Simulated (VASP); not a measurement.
# SrMg3 (Pm-3m) in VASP: notebook

SrMg3 is run at these levels: PBEsol, r2SCAN; tasks: single point, relaxation of cell and atoms.

Everything below comes from runs of VASP 6.6.1. Logs are shortened: lines on timing, memory, paths and dates and some standing lists are left out, and cuts for length are marked.

## 1. The cell of the first run

Symmetry: Pm-3m, No. 221, cubic system. Conventional cell: a = 4.943 Å, b = 4.943 Å, c = 4.943 Å, α = 90.00°, β = 90.00°, γ = 90.00°. Sr (site symmetry m-3m) has 12 Mg at 3.49 Å within 4.6 Å. Within 4.6 Å of Mg (site symmetry 4/mmm) lie 4 Sr at 3.49 Å and 8 Mg at 3.49 Å.

## 2. Single point, PBEsol

Contents of INCAR:

```
ALGO = Normal ; EDIFF = 1E-6
ENCUT = 520 ; GGA = PS
ISIF = 2 ; ISMEAR = 0
LASPH = T ; LCHARG = F
LREAL = F ; LWAVE = F
NBANDS = 16 ; NELM = 80
PREC = Accurate ; SIGMA = 0.1
```

Contents of KPOINTS:

```
k-points
0
Gamma
  5 5 5
```

Contents of POSCAR:

```
SrMg3
1.0
    4.9425260000      0.0000000000      0.0000000000
    0.0000000000      4.9425260000      0.0000000000
    0.0000000000      0.0000000000      4.9425260000
Sr Mg
1 3
Direct
    0.0000000000      0.0000000000      0.0000000000
    0.5000000000      0.5000000000      0.0000000000
    0.5000000000      0.0000000000      0.5000000000
    0.0000000000      0.5000000000      0.5000000000
```

Potentials or basis: VASP PAW PBE potentials, release 64 (Sr_sv, Mg).

On the command line:

```bash
$ cat potpaw_PBE.64/Sr_sv/POTCAR potpaw_PBE.64/Mg/POTCAR > POTCAR
$ mpirun -np 1 vasp_std > vasp.out
```

OUTCAR:

```text
EDIFF = 1E-6
   ENCUT = 520
   GGA = PS
   ISIF = 2
   ISMEAR = 0
   LASPH = T
   LREAL = F
   NELM = 80
   PREC = Accurate

 ion  position               nearest neighbor table
   1  0.000  0.000  0.000-   2 3.49   3 3.49   4 3.49   3 3.49   4 3.49   2 3.49   4 3.49   4 3.49
                             2 3.49   3 3.49   3 3.49   2 3.49
   2  0.500  0.500  0.000-   1 3.49   3 3.49   4 3.49   3 3.49   4 3.49   1 3.49   3 3.49   3 3.49
                             1 3.49   4 3.49   4 3.49   1 3.49
   3  0.500  0.000  0.500-   1 3.49   2 3.49   4 3.49   1 3.49   2 3.49   2 3.49   4 3.49   2 3.49
                             1 3.49   4 3.49   1 3.49   4 3.49
   4  0.000  0.500  0.500-   1 3.49   2 3.49   3 3.49   1 3.49   2 3.49   1 3.49   3 3.49   1 3.49
                             2 3.49   3 3.49   2 3.49   3 3.49

  LATTYP: Found a simple cubic cell.
 ALAT       =     4.9425260000

  Lattice vectors:

 A1 = (   4.9425260000,   0.0000000000,   0.0000000000)
 A2 = (   0.0000000000,   4.9425260000,   0.0000000000)
 A3 = (   0.0000000000,   0.0000000000,   4.9425260000)

Analysis of symmetry for initial positions (statically):
=====================================================================
 Subroutine PRICEL returns:
 Original cell was already a primitive cell.

 Routine SETGRP: Setting up the symmetry group for a
 simple cubic supercell.

 Subroutine GETGRP returns: Found 48 space group operations
 (whereof 48 operations were pure point group operations)
 out of a pool of 48 trial point group operations.

The static configuration has the point symmetry O_h .

Analysis of symmetry for dynamics (positions and initial velocities):
=====================================================================
 Subroutine PRICEL returns:
 Original cell was already a primitive cell.

 Routine SETGRP: Setting up the symmetry group for a
 simple cubic supercell.

 Subroutine GETGRP returns: Found 48 space group operations
 (whereof 48 operations were pure point group operations)
 out of a pool of 48 trial point group operations.

The dynamic configuration has the point symmetry O_h .

 Subroutine INISYM returns: Found 48 space group operations
 (whereof 48 operations are pure point group operations),
 and found     1 'primitive' translations

----------------------------------------------------------------------------------------

                                     Primitive cell

  volume of cell :     120.7388

  direct lattice vectors                    reciprocal lattice vectors
     4.942526000  0.000000000  0.000000000     0.202325693  0.000000000  0.000000000
     0.000000000  4.942526000  0.000000000     0.000000000  0.202325693  0.000000000
     0.000000000  0.000000000  4.942526000     0.000000000  0.000000000  0.202325693

  length of vectors
     4.942526000  4.942526000  4.942526000     0.202325693  0.202325693  0.202325693

  position of ions in fractional coordinates (direct lattice)
     0.000000000  0.000000000  0.000000000
     0.500000000  0.500000000  0.000000000
     0.500000000  0.000000000  0.500000000
     0.000000000  0.500000000  0.500000000

  ion indices of the primitive-cell ions
   primitive index   ion index
                 1           1
                 2           2
                 3           3
                 4           4

----------------------------------------------------------------------------------------

 KPOINTS: k-points

Automatic generation of k-mesh.
 Grid dimensions read from file:
 generate k-points for:    5    5    5

 Generating k-lattice:

  Cartesian coordinates                     Fractional coordinates (reciprocal lattice)
     0.040465139  0.000000000  0.000000000     0.200000000  0.000000000  0.000000000
     0.000000000  0.040465139  0.000000000     0.000000000  0.200000000  0.000000000
     0.000000000  0.000000000  0.040465139     0.000000000  0.000000000  0.200000000

  Length of vectors
     0.040465139  0.040465139  0.040465139

  Shift w.r.t. Gamma in fractional coordinates (k-lattice)
     0.000000000  0.000000000  0.000000000

 Subroutine IBZKPT returns following result:
 ===========================================

 Found     10 irreducible k-points:

 Following reciprocal coordinates:
            Coordinates               Weight
  0.000000  0.000000  0.000000      1.000000
  0.200000  0.000000  0.000000      6.000000
  0.400000  0.000000  0.000000      6.000000
  0.200000  0.200000  0.000000     12.000000
  0.400000  0.200000  0.000000     24.000000
  0.400000  0.400000  0.000000     12.000000
  0.200000  0.200000  0.200000      8.000000
  0.400000  0.200000  0.200000     24.000000
  0.400000  0.400000  0.200000     24.000000
  0.400000  0.400000  0.400000      8.000000
   k-points           NKPTS =     10   k-points in BZ     NKDIM =     10   number of bands    NBANDS=     16
   number of dos      NEDOS =    301   number of ions     NIONS =      4
   total plane-waves  NPLWV =  64000
   dimension x,y,z NGX =    40 NGY =   40 NGZ =   40
   dimension x,y,z NGXF=    80 NGYF=   80 NGZF=   80
   ions per type =               1   3
   NGX,Y,Z   is equivalent  to a cutoff of  13.45, 13.45, 13.45 a.u.
   NGXF,Y,Z  is equivalent  to a cutoff of  26.91, 26.91, 26.91 a.u.
 SYSTEM =  unknown system
   PREC   = accura    normal or accurate (medium, high low for compatibility)
   ISTART =      0    job   : 0-new  1-cont  2-samecut
   ICHARG =      2    charge: 1-file 2-atom 10-const
   ISPIN  =      1    spin polarized calculation?
   LNONCOLLINEAR =      F non collinear calculations
   LSORBIT =      F    spin-orbit coupling
   LASPH  =      T    aspherical Exc in radial PAW
   ENCUT  =  520.0 eV  38.22 Ry    6.18 a.u.   9.19  9.19  9.19*2*pi/ulx,y,z
   NELM   =     80;   NELMIN=  2; NELMDL= -5     # of ELM steps
   EDIFF  = 0.1E-05   stopping-criterion for ELM
   LREAL  =      F    real-space projection
   EDIFFG = 0.1E-04   stopping-criterion for IOM
   NSW    =      0    number of steps for IOM
   IBRION =     -1    ionic relax: 0-MD 1-quasi-New 2-CG
   NFREE  =      0    steps in history (QN), initial steepest desc. (CG)
   ISIF   =      2    stress and relaxation
   ISYM   =      2    0-nonsym 1-usesym 2-fastsym
   POTIM  = 0.5000    time-step for ionic-motion
   TEBEG  =    0.0;   TEEND  =   0.0 temperature during run
   PSTRESS=    0.0 pullay stress
   NELECT =      16.0000    total number of electrons
   NUPDOWN=      -1.0000    fix difference up-down
   EMIN   =  10.00;   EMAX   =-10.00  energy-range for DOS
   EFERMI =   0.00;   METHOD = LEGACY
   ISMEAR =     0;   SIGMA  =   0.10  broadening in eV -4-tet -1-fermi 0-gaus
   EFERMI_NEDOS =   21; number of points for ismear=-14 and -15
   IALGO  =     38    algorithm
   IMIX   =      4    mixing-type and parameters
     AMIX     =   0.40;   BMIX     =  1.00
     AMIX_MAG =   1.60;   BMIX_MAG =  1.00
  volume/ion in A,a.u.               =      30.18       203.70
  Fermi-wavevector in a.u.,A,eV,Ry     =   0.834640  1.577241  9.478144  0.696624
  Thomas-Fermi vector in A             =   1.948065
   LORBIT       =      0    0 simple, 1 ext, 2 COOP (PROOUT), +10 PAW based schemes
   GGA     = PS    functional components
   LHFCALC =     F    Hartree Fock is set to
   AEXX    =    0.0000 exact exchange contribution
   IVDW    =     0    specifies the selected vdW correction
   LEPSILON=     F    determine dielectric tensor
   LRPA    =     F    only Hartree local field effects (RPA)
 non-spin polarized calculation
 Gauss-broadening in eV      SIGMA  =   0.10
  energy-cutoff  :      520.00
  volume of cell :      120.74
 maximum number of plane-waves:      3271
 NGX is ok and might be reduce to    40
   NGX = 19   NGY = 19   NGZ = 19

 number of electron      16.0000001 magnetization

 Free energy of the ion-electron system (eV)
  ---------------------------------------------------
  ext. energy  EPLUGINS =         0.00000000
  ---------------------------------------------------
  free energy    TOTEN  =        -6.93121829 eV

  energy without entropy =       -6.90670644  energy(sigma->0) =       -6.91896236

 E-fermi :   1.9491     XC(G=0):  -8.1925

 val. band max:        1.8798460545   @ k =   0.4000   0.4000   0.4000
 cond. band min:       1.9917193744   @ k =   0.4000   0.2000   0.0000
 fundamental gap:      0.1118733199
 Fermi energy:         1.9491080194

 k-point     1 :       0.0000    0.0000    0.0000
  band No.  band energies     occupation
      1     -33.6050      2.00000
      2     -15.6755      2.00000
      3     -15.6755      2.00000
      4     -15.6755      2.00000
      5      -3.6084      2.00000
      6       1.3692      2.00000
[... 8 lines left out ...]
     15       7.1108      0.00000
     16       7.1108      0.00000

 k-point     2 :       0.2000    0.0000    0.0000
  band No.  band energies     occupation
      1     -33.6048      2.00000
      2     -15.6871      2.00000
      3     -15.6746      2.00000
      4     -15.6746      2.00000
      5      -3.3349      2.00000
      6       0.2348      2.00000
[... 8 lines left out ...]
     15       5.4868      0.00000
     16       7.8265      0.00000

 k-point     3 :       0.4000    0.0000    0.0000
  band No.  band energies     occupation
      1     -33.6044      2.00000
      2     -15.7058      2.00000
      3     -15.6731      2.00000
      4     -15.6731      2.00000
      5      -2.5487      2.00000
      6      -1.2938      2.00000
[... 8 lines left out ...]
     15       5.8380      0.00000
     16       7.0295      0.00000

 k-point     4 :       0.2000    0.2000    0.0000
  band No.  band energies     occupation
      1     -33.6045      2.00000
      2     -15.6864      2.00000
      3     -15.6855      2.00000
      4     -15.6737      2.00000
      5      -3.0685      2.00000
      6       0.3659      2.00000
[... 8 lines left out ...]
     15       6.4561      0.00000
     16       6.5050      0.00000

 k-point     5 :       0.4000    0.2000    0.0000
  band No.  band energies     occupation
      1     -33.6042      2.00000
      2     -15.7043      2.00000
      3     -15.6841      2.00000
      4     -15.6722      2.00000
      5      -2.3077      2.00000
      6      -1.0573      2.00000
[... 8 lines left out ...]
     15       5.9738      0.00000
     16       6.2439      0.00000

 k-point     6 :       0.4000    0.4000    0.0000
  band No.  band energies     occupation
      1     -33.6038      2.00000
      2     -15.7020      2.00000
      3     -15.7017      2.00000
      4     -15.6707      2.00000
      5      -1.6479      2.00000
      6      -0.4654      2.00000
[... 8 lines left out ...]
     15       6.4356      0.00000
     16       6.4438      0.00000

 k-point     7 :       0.2000    0.2000    0.2000
  band No.  band energies     occupation
      1     -33.6043      2.00000
      2     -15.6857      2.00000
      3     -15.6844      2.00000
      4     -15.6844      2.00000
      5      -2.8095      2.00000
      6       0.5212      2.00000
[... 8 lines left out ...]
     15       6.8055      0.00000
     16       6.8055      0.00000

 k-point     8 :       0.4000    0.2000    0.2000
  band No.  band energies     occupation
      1     -33.6039      2.00000
      2     -15.7028      2.00000
      3     -15.6834      2.00000
      4     -15.6826      2.00000
      5      -2.0743      2.00000
      6      -0.8266      2.00000
[... 8 lines left out ...]
     15       6.0856      0.00000
     16       6.6960      0.00000

 k-point     9 :       0.4000    0.4000    0.2000
  band No.  band energies     occupation
      1     -33.6035      2.00000
      2     -15.7006      2.00000
      3     -15.7002      2.00000
      4     -15.6812      2.00000
      5      -1.4315      2.00000
      6      -0.2235      2.00000
[... 8 lines left out ...]
     15       6.7240      0.00000
     16       6.9542      0.00000

 k-point    10 :       0.4000    0.4000    0.4000
  band No.  band energies     occupation
      1     -33.6032      2.00000
      2     -15.6984      2.00000
      3     -15.6979      2.00000
      4     -15.6979      2.00000
      5      -0.8303      2.00000
      6       0.0703      2.00000
[... 8 lines left out ...]
     15       7.6207      0.00000
     16       7.6254      0.00000

------------------------ aborting loop because EDIFF is reached ----------------------------------------

  FORCE on cell =-STRESS in cart. coord.  units (eV):
  Direction    XX          YY          ZZ          XY          YZ          ZX
  --------------------------------------------------------------------------------------
  -------------------------------------------------------------------------------------
  Total       -0.5138868     -0.5138868     -0.5138868      0.0000000     -0.0000000      0.0000000
  in kB       -6.8191648     -6.8191648     -6.8191648      0.0000000     -0.0000000      0.0000000
  external PRESSURE =      -6.8191648 kB  Pullay stress =       0.0000000 kB

 VOLUME and BASIS-vectors are now :
 -----------------------------------------------------------------------------
  energy-cutoff  :      520.00
  volume of cell :      120.74
      direct lattice vectors                 reciprocal lattice vectors
     4.942526000  0.000000000  0.000000000     0.202325693  0.000000000  0.000000000
     0.000000000  4.942526000  0.000000000     0.000000000  0.202325693  0.000000000
     0.000000000  0.000000000  4.942526000     0.000000000  0.000000000  0.202325693

 POSITION                                       TOTAL-FORCE (eV/Angst)
 -----------------------------------------------------------------------------------
      0.00000      0.00000      0.00000         0.000000      0.000000      0.000000
      2.47126      2.47126      0.00000         0.000000      0.000000      0.000000
      2.47126      0.00000      2.47126         0.000000      0.000000      0.000000
      0.00000      2.47126      2.47126         0.000000      0.000000      0.000000
 -----------------------------------------------------------------------------------
    total drift:                               -0.000000     -0.000000      0.000000

  FREE ENERGIE OF THE ION-ELECTRON SYSTEM (eV)
  ---------------------------------------------------
  free  energy   TOTEN  =        -6.9312182850 eV

  energy  without entropy=       -6.9067064361  energy(sigma->0) =       -6.91896236
```

It took 39 s on 1 thread of AMD EPYC 7R43 (Zen 3), shared host; peak memory 0.2 GiB.

Results:

* Free energy: -6.9312 eV
* Pressure: -0.7 GPa
* Band gap on the k mesh: zero (band 8 reaches 2.39 eV, above the bottom of band 9 at 1.64 eV)

Caveat: the PAW data sets were made with another functional, which shifts forces and pressure a little.

## 3. Single point, r2SCAN

POSCAR is that of step 2.

Contents of INCAR.step1:

```
SYSTEM = SrMg3
PREC = Accurate ; ENCUT = 520
ISMEAR = 0 ; SIGMA = 0.1
LREAL = .False. ; LASPH = .True.
NELM = 60 ; NBANDS = 16
GGA = PE ; ALGO = Normal
EDIFF = 1E-4 ; LWAVE = .True.
LCHARG = .False.
```

Contents of INCAR.step2:

```
SYSTEM = SrMg3
PREC = Accurate ; ENCUT = 520
EDIFF = 1E-6 ; ISMEAR = 0
SIGMA = 0.1 ; LREAL = .False.
LASPH = .True. ; NELM = 60
ALGO = Normal ; ISIF = 2
LWAVE = .False. ; LCHARG = .False.
METAGGA = R2SCAN ; LMIXTAU = .True.
NBANDS = 16 ; ISTART = 1
```

Contents of KPOINTS:

```
regular mesh
0
Gamma
  4 4 4
  0 0 0
```

Potentials or basis: VASP PAW PBE potentials, release 64 (Sr_sv, Mg).

On the command line:

```bash
$ cat potpaw_PBE.64/Sr_sv/POTCAR potpaw_PBE.64/Mg/POTCAR > POTCAR
$ cp INCAR.step1 INCAR
$ mpirun -np 1 vasp_std > vasp.out
$ cp INCAR.step2 INCAR
$ mpirun -np 1 vasp_std > vasp.out
```

Run time: 2.4 min. Hardware: 1 thread of AMD EPYC 7R43 (Zen 3), shared host; peak memory 0.22 GiB.

Results (log left out):

| Quantity | Value |
| --- | --- |
| Free energy | -27.3389 eV |
| Pressure | -0.1 GPa |
| Band gap on the k mesh | zero (band 8 reaches 2.42 eV, above the bottom of band 9 at 1.41 eV) |

Levels at points of the mesh, in eV from the Fermi level:
```
           k point  band 6  band 7  band 8  band 9  band 10  band 11
(0.00, 0.00, 0.00)   -0.67   -0.67    0.22    0.22     0.22     2.36
(0.50, 0.00, 0.00)   -4.17    0.18    0.24    0.24     2.11     2.29
(0.50, 0.50, 0.00)   -2.69   -2.69   -2.06    1.18     1.18     2.55
(0.50, 0.50, 0.50)   -2.13   -2.13   -1.71   -0.77    -0.77    -0.77
```

Caveat: the PAW data sets were made with another functional, which shifts forces and pressure a little.

[end of part 1 of 2]
